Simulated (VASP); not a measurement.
```
InAs
1.0
    0.00000     3.09292     3.09292
    3.09292     0.00000     3.09292
    3.09292     3.09292     0.00000
In As
1 1
Cartesian
  0.00000   0.00000   0.00000
  1.54646   1.54646   1.54646
```

Computed with PBE GGA, VASP's PBE PAW potentials (set 64) (plane waves; VASP). Numerical set-up: 530 eV cut-off, 9×9×9 Γ-centred mesh, first-order Methfessel-Paxton smearing of 0.10 eV, potentials In_d As.

Problem. Give the elastic stiffness tensor with the ions relaxed (GPa, in the frame of the cell).

Solution. 
|  | xx | yy | zz | yz | xz | xy |
|---|---|---|---|---|---|---|
| xx | 70.7 | 38.1 | 38.1 | 0.0 | 0.0 | 0.0 |
| yy | 38.1 | 70.7 | 38.1 | 0.0 | 0.0 | 0.0 |
| zz | 38.1 | 38.1 | 70.7 | 0.0 | 0.0 | 0.0 |
| yz | 0.0 | 0.0 | 0.0 | 32.7 | 0.0 | 0.0 |
| xz | 0.0 | 0.0 | 0.0 | 0.0 | 32.7 | 0.0 |
| xy | 0.0 | 0.0 | 0.0 | 0.0 | 0.0 | 32.7 |

Problem. Estimate the Hill bulk modulus, Hill shear modulus, Young's modulus, Poisson's ratio.

Solution. 
The Hill bulk modulus is 48.9 GPa and the Hill shear modulus comes out as 24.8 GPa. The Young's modulus is 63.5 GPa and the Poisson's ratio comes out as 0.284.

Measured: C11 83.3 GPa (computed value off by -15.1 %), C44 39.6 GPa (computed value off by -17.3 %), as given by Oses et al., (2018), arXiv:1811.08464; C12 45.0 GPa (computed value off by -15.4 %), as given by M. Råsander et al., The Journal of Chemical Physics (2015), arXiv:1505.02379. The calculation is for a static lattice, while the measured C11, C12, C44 hold thermal and zero-point effects, which are part of the difference.

The compound is InAs in the zinc blende structure. It was relaxed first, which changed the volume by +6 %.
